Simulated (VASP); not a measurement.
# BiClO: how numerical settings change the zone-centre modes, part 2 of 2

Aim: test the modes of BiClO against the numerical settings. The starting structure is a measured crystal structure from the Crystallography Open Database.

VASP 6.6.1.

Results so far: reference A2u (2) 476.1 cm⁻¹.

### 3. Modes with a 3×3×2 mesh

Level of this step: LDA; plane waves and PAW (Bi_d, Cl, O) (VASP).

Against step 2 the input has a 3×3×2 mesh (also changed: KPAR).

Contents of INCAR:

```
SYSTEM = BiClO
PREC = Accurate
ENCUT = 520
EDIFF = 1E-08
NELM = 100
ISMEAR = 0
SIGMA = 0.03
LREAL = .FALSE.
ALGO = Normal
GGA = CA
NBANDS = 34
LORBIT = 11
LWAVE = .FALSE.
LCHARG = .FALSE.
KPAR = 2
IBRION = 6
NFREE = 2
POTIM = 0.015
NSW = 1
ISIF = 2
```

Contents of POSCAR:

```
BiClO
1.0
    3.8539538513      0.0000000000      0.0000000000
    0.0000000000      3.8539538513      0.0000000000
    0.0000000000      0.0000000000      7.1589918811
Bi Cl O
2 2 2
Direct
    0.0000000000      0.5000000000      0.6753774454
    0.5000000000      0.0000000000      0.3246225546
    0.5000000000      0.0000000000      0.8556263288
    0.0000000000      0.5000000000      0.1443736712
    0.5000000000      0.5000000000      0.5000000000
    0.0000000000      0.0000000000      0.5000000000
```

Contents of KPOINTS:

```
Automatic mesh
0
Gamma
3 3 2
0 0 0
```

Potentials, in the order of the species: Bi_d, Cl and O (LDA family, release 64).

Started as:

```console
mpirun -np 8 vasp_std
```

The log of the run:

```text
[banner, memory and clock lines left out]
running    8 mpi-ranks, on    1 nodes
[...]
[... a notice as in an earlier step ...]

 LDA part: xc-table for (Slater(with rela. corr.)+CA(PZ))
 , standard interpolation
|                                                                             |
|           W    W    AA    RRRRR   N    N  II  N    N   GGGG   !!!           |
|           W    W   A  A   R    R  NN   N  II  NN   N  G    G  !!!           |
|           W    W  A    A  R    R  N N  N  II  N N  N  G       !!!           |
|           W WW W  AAAAAA  RRRRR   N  N N  II  N  N N  G  GGG   !            |
|           WW  WW  A    A  R   R   N   NN  II  N   NN  G    G                |
|           W    W  A    A  R    R  N    N  II  N    N   GGGG   !!!           |
|                                                                             |
|     The number of bands has been changed from the values supplied in        |
|     The orbitals not found in the WAVECAR file will be initialized with     |
[...]
DAV:   4    -0.372114797702E+02   -0.48554E+01   -0.48150E+01   504   0.462E+01
[...]
DAV:  14    -0.330354750863E+02    0.15261E-06   -0.10101E-06   480   0.656E-03    0.134E-03
DAV:  15    -0.330354750878E+02   -0.15243E-08   -0.11814E-07   512   0.178E-03    0.411E-04
DAV:  16    -0.330354750857E+02    0.20837E-08   -0.81105E-09   268   0.883E-04
   1 F= -.33035475E+02 E0= -.33035475E+02  d E =-.149503E-19
[... from here on, the cycles between the ionic steps are left out ...]
   2 F= -.33035028E+02 E0= -.33035028E+02  d E =-.100147E-17
   3 F= -.33035028E+02 E0= -.33035028E+02  d E =-.851052E-20
   4 F= -.33033890E+02 E0= -.33033890E+02  d E =-.383374E-19
   5 F= -.33033732E+02 E0= -.33033732E+02  d E =-.690231E-20
   6 F= -.33035194E+02 E0= -.33035194E+02  d E =-.150588E-19
   7 F= -.33035194E+02 E0= -.33035194E+02  d E =-.147052E-19
   8 F= -.33034668E+02 E0= -.33034668E+02  d E =-.125316E-19
   9 F= -.33035481E+02 E0= -.33035481E+02  d E =-.813880E-20
  10 F= -.33034528E+02 E0= -.33034528E+02  d E =-.107225E-19
  11 F= -.33034528E+02 E0= -.33034528E+02  d E =-.107163E-19
  12 F= -.33034246E+02 E0= -.33034246E+02  d E =-.458761E-18
  13 F= -.33034246E+02 E0= -.33034246E+02  d E =-.451756E-18
 Finite differences progress:
  Degree of freedom:   6/  6
  Displacement:        2/  2
  Total:              12/ 12
```

Elapsed: 57 s, on 8 MPI ranks of Intel Xeon Platinum 8488C (Sapphire Rapids), shared host; peak memory 1.4 GiB.

OUTCAR, selected parts (step 3):

```text
  Total       -0.0715489      0.0972746     -0.0916207      0.0000000      0.0000000      0.0000000
  in kB       -1.0780738      1.4657000     -1.3805087      0.0000000      0.0000000      0.0000000
  external PRESSURE =      -0.3309608 kB  Pullay stress =       0.0000000 kB

 POSITION                                       TOTAL-FORCE (eV/Angst)
 -----------------------------------------------------------------------------------
      0.00000      1.92698      4.83502         0.000000      0.000000     -0.065360
      1.92698      0.00000      2.32397         0.000000      0.000000     -0.076651
      1.92698      0.00000      6.12542         0.000000      0.000000     -0.048330
      0.00000      1.92698      1.03357         0.000000      0.000000      0.005179
      1.92698      1.92698      3.56450         0.000000      0.000000      0.163855
      0.00000      0.00000      3.57950         0.000000      0.000000      0.021306
 -----------------------------------------------------------------------------------
    total drift:                               -0.000000      0.000000     -0.000440

  FREE ENERGIE OF THE ION-ELECTRON SYSTEM (eV)
  ---------------------------------------------------
  free  energy   TOTEN  =       -33.0342457093 eV

  energy  without entropy=      -33.0342457093  energy(sigma->0) =      -33.03424571

[... 1 part as in an earlier step ...]

[... 2 further parts left out ...]
[key lines of the parts left out:]
E-fermi :   5.2851
```

The last energy, forces and stress in OUTCAR belong to the last displaced cell, not to that of POSCAR.

With a 3×3×2 mesh the modes are at the top A2u (2) 473.9, Eg (3) 449.8 cm⁻¹, at the bottom Eu (1) 102.4, Eg (1) 76.2 cm⁻¹, with 6 more of the listed ones between; the largest shift is -3.2 cm⁻¹, in A1g (2), from the reference.

### 4. Modes with a cutoff of 400 eV

Against step 2 the input has ENCUT = 400.

Changes to INCAR since step 3:

```diff
@@ -2,3 +2,3 @@
 PREC = Accurate
-ENCUT = 520
+ENCUT = 400
 EDIFF = 1E-08
@@ -14,3 +14,3 @@
 LCHARG = .FALSE.
-KPAR = 2
+KPAR = 8
 IBRION = 6
```

POSCAR is that of step 3.

Contents of KPOINTS:

```
Automatic mesh
0
Gamma
6 6 4
0 0 0
```

Started as:

```console
mpirun -np 8 vasp_std
```

The log of the run:

```text
[banner, memory and clock lines left out]
running    8 mpi-ranks, on    1 nodes
[...]
[... a notice as in an earlier step ...]

 LDA part: xc-table for (Slater(with rela. corr.)+CA(PZ))
 , standard interpolation
 POSCAR, INCAR and KPOINTS ok, starting setup
[...]
entering main loop
       N       E                     dE             d eps       ncg     rms          rms(c)
DAV:   1     0.612115723381E+03    0.61212E+03   -0.25122E+04  2064   0.162E+03
DAV:   2     0.479634445680E+02   -0.56415E+03   -0.55116E+03  2216   0.463E+02
DAV:   3    -0.335277358316E+02   -0.81491E+02   -0.79906E+02  2492   0.189E+02
DAV:   4    -0.372117123703E+02   -0.36840E+01   -0.36574E+01  2318   0.425E+01
[...]
DAV:  15    -0.330920301620E+02   -0.24977E-07   -0.24229E-07  2758   0.404E-03    0.133E-03
DAV:  16    -0.330920301344E+02    0.27672E-07   -0.77826E-08  2346   0.252E-03    0.390E-04
DAV:  17    -0.330920301347E+02   -0.38654E-09   -0.22920E-08  1418   0.947E-04
   1 F= -.33092030E+02 E0= -.33092030E+02  d E =-.967625E-19
[... from here on, the cycles between the ionic steps are left out ...]
   2 F= -.33091579E+02 E0= -.33091579E+02  d E =-.672103E-19
   3 F= -.33091579E+02 E0= -.33091579E+02  d E =-.671849E-19
   4 F= -.33090271E+02 E0= -.33090271E+02  d E =-.111483E-16
   5 F= -.33090477E+02 E0= -.33090477E+02  d E =-.739400E-21
   6 F= -.33091750E+02 E0= -.33091750E+02  d E =-.778468E-19
   7 F= -.33091750E+02 E0= -.33091750E+02  d E =-.778506E-19
   8 F= -.33091592E+02 E0= -.33091592E+02  d E =-.423664E-17
   9 F= -.33091638E+02 E0= -.33091638E+02  d E =-.167888E-20
  10 F= -.33091061E+02 E0= -.33091061E+02  d E =-.909714E-19
  11 F= -.33091061E+02 E0= -.33091061E+02  d E =-.910230E-19
  12 F= -.33090790E+02 E0= -.33090790E+02  d E =-.913494E-20
  13 F= -.33090790E+02 E0= -.33090790E+02  d E =-.135276E-16
 Finite differences progress:
  Degree of freedom:   6/  6
  Displacement:        2/  2
  Total:              12/ 12
```

Elapsed: 3.3 min, on 8 MPI ranks; peak memory 3.4 GiB; 26 min of CPU time.

From OUTCAR (step 4):

```text
  Total       -1.2781744     -1.1069822     -1.2365642      0.0000000      0.0000000      0.0000000
  in kB      -19.2590923    -16.6796270    -18.6321240      0.0000000      0.0000000      0.0000000
  external PRESSURE =     -18.1902811 kB  Pullay stress =       0.0000000 kB

 POSITION                                       TOTAL-FORCE (eV/Angst)
 -----------------------------------------------------------------------------------
      0.00000      1.92698      4.83502         0.000000      0.000000     -0.077536
      1.92698      0.00000      2.32397         0.000000      0.000000     -0.064831
      1.92698      0.00000      6.12542         0.000000      0.000000     -0.023806
      0.00000      1.92698      1.03357         0.000000      0.000000     -0.021000
      1.92698      1.92698      3.56450         0.000000      0.000000      0.165312
      0.00000      0.00000      3.57950         0.000000      0.000000      0.021861
 -----------------------------------------------------------------------------------
    total drift:                               -0.000000     -0.000000     -0.000086

  FREE ENERGIE OF THE ION-ELECTRON SYSTEM (eV)
  ---------------------------------------------------
  free  energy   TOTEN  =       -33.0907896451 eV

  energy  without entropy=      -33.0907896451  energy(sigma->0) =      -33.09078965

[... 1 part as in an earlier step ...]

[... 2 further parts left out ...]
[key lines of the parts left out:]
E-fermi :   5.2655
```

With a cutoff of 400 eV the modes are at the top A2u (2) 476.5, Eg (3) 457.4 cm⁻¹, at the bottom Eu (1) 102.7, Eg (1) 76.5 cm⁻¹, with 6 more of the listed ones between; the largest shift is +4.7 cm⁻¹, in Eg (3), from the reference.

### 5. Modes with an 8×8×4 mesh

Against step 2 the input has an 8×8×4 mesh.

Changes to INCAR since step 4:

```diff
@@ -2,3 +2,3 @@
 PREC = Accurate
-ENCUT = 400
+ENCUT = 520
 EDIFF = 1E-08
```

POSCAR is that of step 4.

Contents of KPOINTS:

```
Automatic mesh
0
Gamma
8 8 4
0 0 0
```

Started as:

```console
mpirun -np 8 vasp_std
```

The log of the run:

```text
[... set-up lines as in an earlier step ...]
 entering main loop
       N       E                     dE             d eps       ncg     rms          rms(c)
DAV:   1     0.683656444483E+03    0.68366E+03   -0.28707E+04  3060   0.193E+03
DAV:   2     0.657201087546E+02   -0.61794E+03   -0.60257E+03  3222   0.518E+02
DAV:   3    -0.321727583074E+02   -0.97893E+02   -0.95729E+02  3702   0.207E+02
DAV:   4    -0.372006003678E+02   -0.50278E+01   -0.49834E+01  3556   0.487E+01
[...]
DAV:  15    -0.330536377913E+02   -0.21689E-07   -0.20939E-07  3904   0.383E-03    0.121E-03
DAV:  16    -0.330536377699E+02    0.21360E-07   -0.64989E-08  3170   0.233E-03    0.351E-04
DAV:  17    -0.330536377704E+02   -0.49931E-09   -0.19037E-08  1910   0.925E-04
   1 F= -.33053638E+02 E0= -.33053638E+02  d E =-.100624E-12
[... from here on, the cycles between the ionic steps are left out ...]
   2 F= -.33053190E+02 E0= -.33053190E+02  d E =-.101219E-12
   3 F= -.33053190E+02 E0= -.33053190E+02  d E =-.100997E-12
   4 F= -.33051967E+02 E0= -.33051967E+02  d E =-.340674E-13
   5 F= -.33051993E+02 E0= -.33051993E+02  d E =-.524156E-14
   6 F= -.33053357E+02 E0= -.33053357E+02  d E =-.101654E-12
   7 F= -.33053357E+02 E0= -.33053357E+02  d E =-.101470E-12
   8 F= -.33053215E+02 E0= -.33053215E+02  d E =-.236448E-13
   9 F= -.33053226E+02 E0= -.33053226E+02  d E =-.564740E-14
  10 F= -.33052682E+02 E0= -.33052682E+02  d E =-.114601E-12
  11 F= -.33052682E+02 E0= -.33052682E+02  d E =-.114742E-12
  12 F= -.33052400E+02 E0= -.33052400E+02  d E =-.294583E-12
  13 F= -.33052400E+02 E0= -.33052400E+02  d E =-.187426E-14
 Finite differences progress:
  Degree of freedom:   6/  6
  Displacement:        2/  2
  Total:              12/ 12
```

Wall time 6.7 min (8 MPI ranks); peak memory 4.5 GiB.

Parts of OUTCAR (step 5):

```text
  Total       -0.0755879      0.0937517      0.0025839      0.0000000      0.0000000      0.0000000
  in kB       -1.1389326      1.4126189      0.0389332      0.0000000      0.0000000      0.0000000
  external PRESSURE =       0.1042065 kB  Pullay stress =       0.0000000 kB

 POSITION                                       TOTAL-FORCE (eV/Angst)
 -----------------------------------------------------------------------------------
      0.00000      1.92698      4.83502         0.000000      0.000000     -0.071509
      1.92698      0.00000      2.32397         0.000000      0.000000     -0.070615
      1.92698      0.00000      6.12542         0.000000      0.000000     -0.022411
      0.00000      1.92698      1.03357         0.000000      0.000000     -0.022319
      1.92698      1.92698      3.56450         0.000000      0.000000      0.165077
      0.00000      0.00000      3.57950         0.000000      0.000000      0.021777
 -----------------------------------------------------------------------------------
    total drift:                               -0.000001      0.000000     -0.000446

  FREE ENERGIE OF THE ION-ELECTRON SYSTEM (eV)
  ---------------------------------------------------
  free  energy   TOTEN  =       -33.0523995381 eV

  energy  without entropy=      -33.0523995381  energy(sigma->0) =      -33.05239954

[... 1 part as in an earlier step ...]

[... 2 further parts left out ...]
[key lines of the parts left out:]
E-fermi :   5.2875
```

With an 8×8×4 mesh the modes are at the top A2u (2) 476.2, Eg (3) 452.7 cm⁻¹, at the bottom Eu (1) 102.8, Eg (1) 76.3 cm⁻¹, with 6 more of the listed ones between; the largest shift is +0.1 cm⁻¹, in A2u (2), from the reference.

### 6. The runs compared

| run | A2u (2) | Eg (3) | B1g | Eu (2) | A1g (1) | A2u (1) | Eu (1) | Eg (1) | core minutes |
| --- | --- | --- | --- | --- | --- | --- | --- | --- | --- |
| reference | 476.1 | 452.7 | 403.0 | 304.5 | 151.2 | 134.3 | 102.8 | 76.3 | 39.5 |
| a 3×3×2 mesh | 473.9 | 449.8 | 402.0 | 304.3 | 151.1 | 132.1 | 102.4 | 76.2 | 7.6 |
| a cutoff of 400 eV | 476.5 | 457.4 | 403.2 | 304.4 | 151.1 | 134.0 | 102.7 | 76.5 | 26.1 |
| an 8×8×4 mesh | 476.2 | 452.7 | 403.0 | 304.5 | 151.2 | 134.3 | 102.8 | 76.3 | 53.3 |

Modes are in cm⁻¹, degenerate ones as one, matched between runs by symmetry and order. A number in brackets counts the listed modes of one symmetry from the lowest. The symmetry labels come from an automatic analysis and can be wrong where levels nearly coincide. Between the highest four and the lowest four, 2 more are left out. Core minutes are wall time times ranks of the run shown, on a shared host.

### 7. Summary of results

- A2u (2), reference: 476.1 cm⁻¹
- Eg (1), reference: 76.3 cm⁻¹
- A2u (2), a 3×3×2 mesh: 473.9 cm⁻¹
- Eg (1), a 3×3×2 mesh: 76.2 cm⁻¹
- A2u (2), a cutoff of 400 eV: 476.5 cm⁻¹
- Eg (1), a cutoff of 400 eV: 76.5 cm⁻¹
- A2u (2), an 8×8×4 mesh: 476.2 cm⁻¹
- Eg (1), an 8×8×4 mesh: 76.3 cm⁻¹

What this shows: The largest change comes with a cutoff of 400 eV: +4.7 cm⁻¹ in Eg (3). On finer settings the modes change by up to +0.1 cm⁻¹ in A2u (2) with an 8×8×4 mesh, not denser along every axis. Other changes move the modes by more: -3.2 cm⁻¹ in A1g (2) with a 3×3×2 mesh and +4.7 cm⁻¹ in Eg (3) with a cutoff of 400 eV. The frequencies are harmonic, and the splitting of polar modes by their long-range field is left out. Further runs on this material are not shown.

[Lines on the potential files, build, host, timing and source positions are cut from VASP's logs without a mark.]

[Logs are printed without paths, hosts, clocks, repeated set-up lines and the standing remarks that a program may print on its own settings, such as how far it seeks lower states.]

[Hosts, paths, dates, database ids (printed as entryN), source tags and the programs' standing remarks are cut or masked in the printed files.]
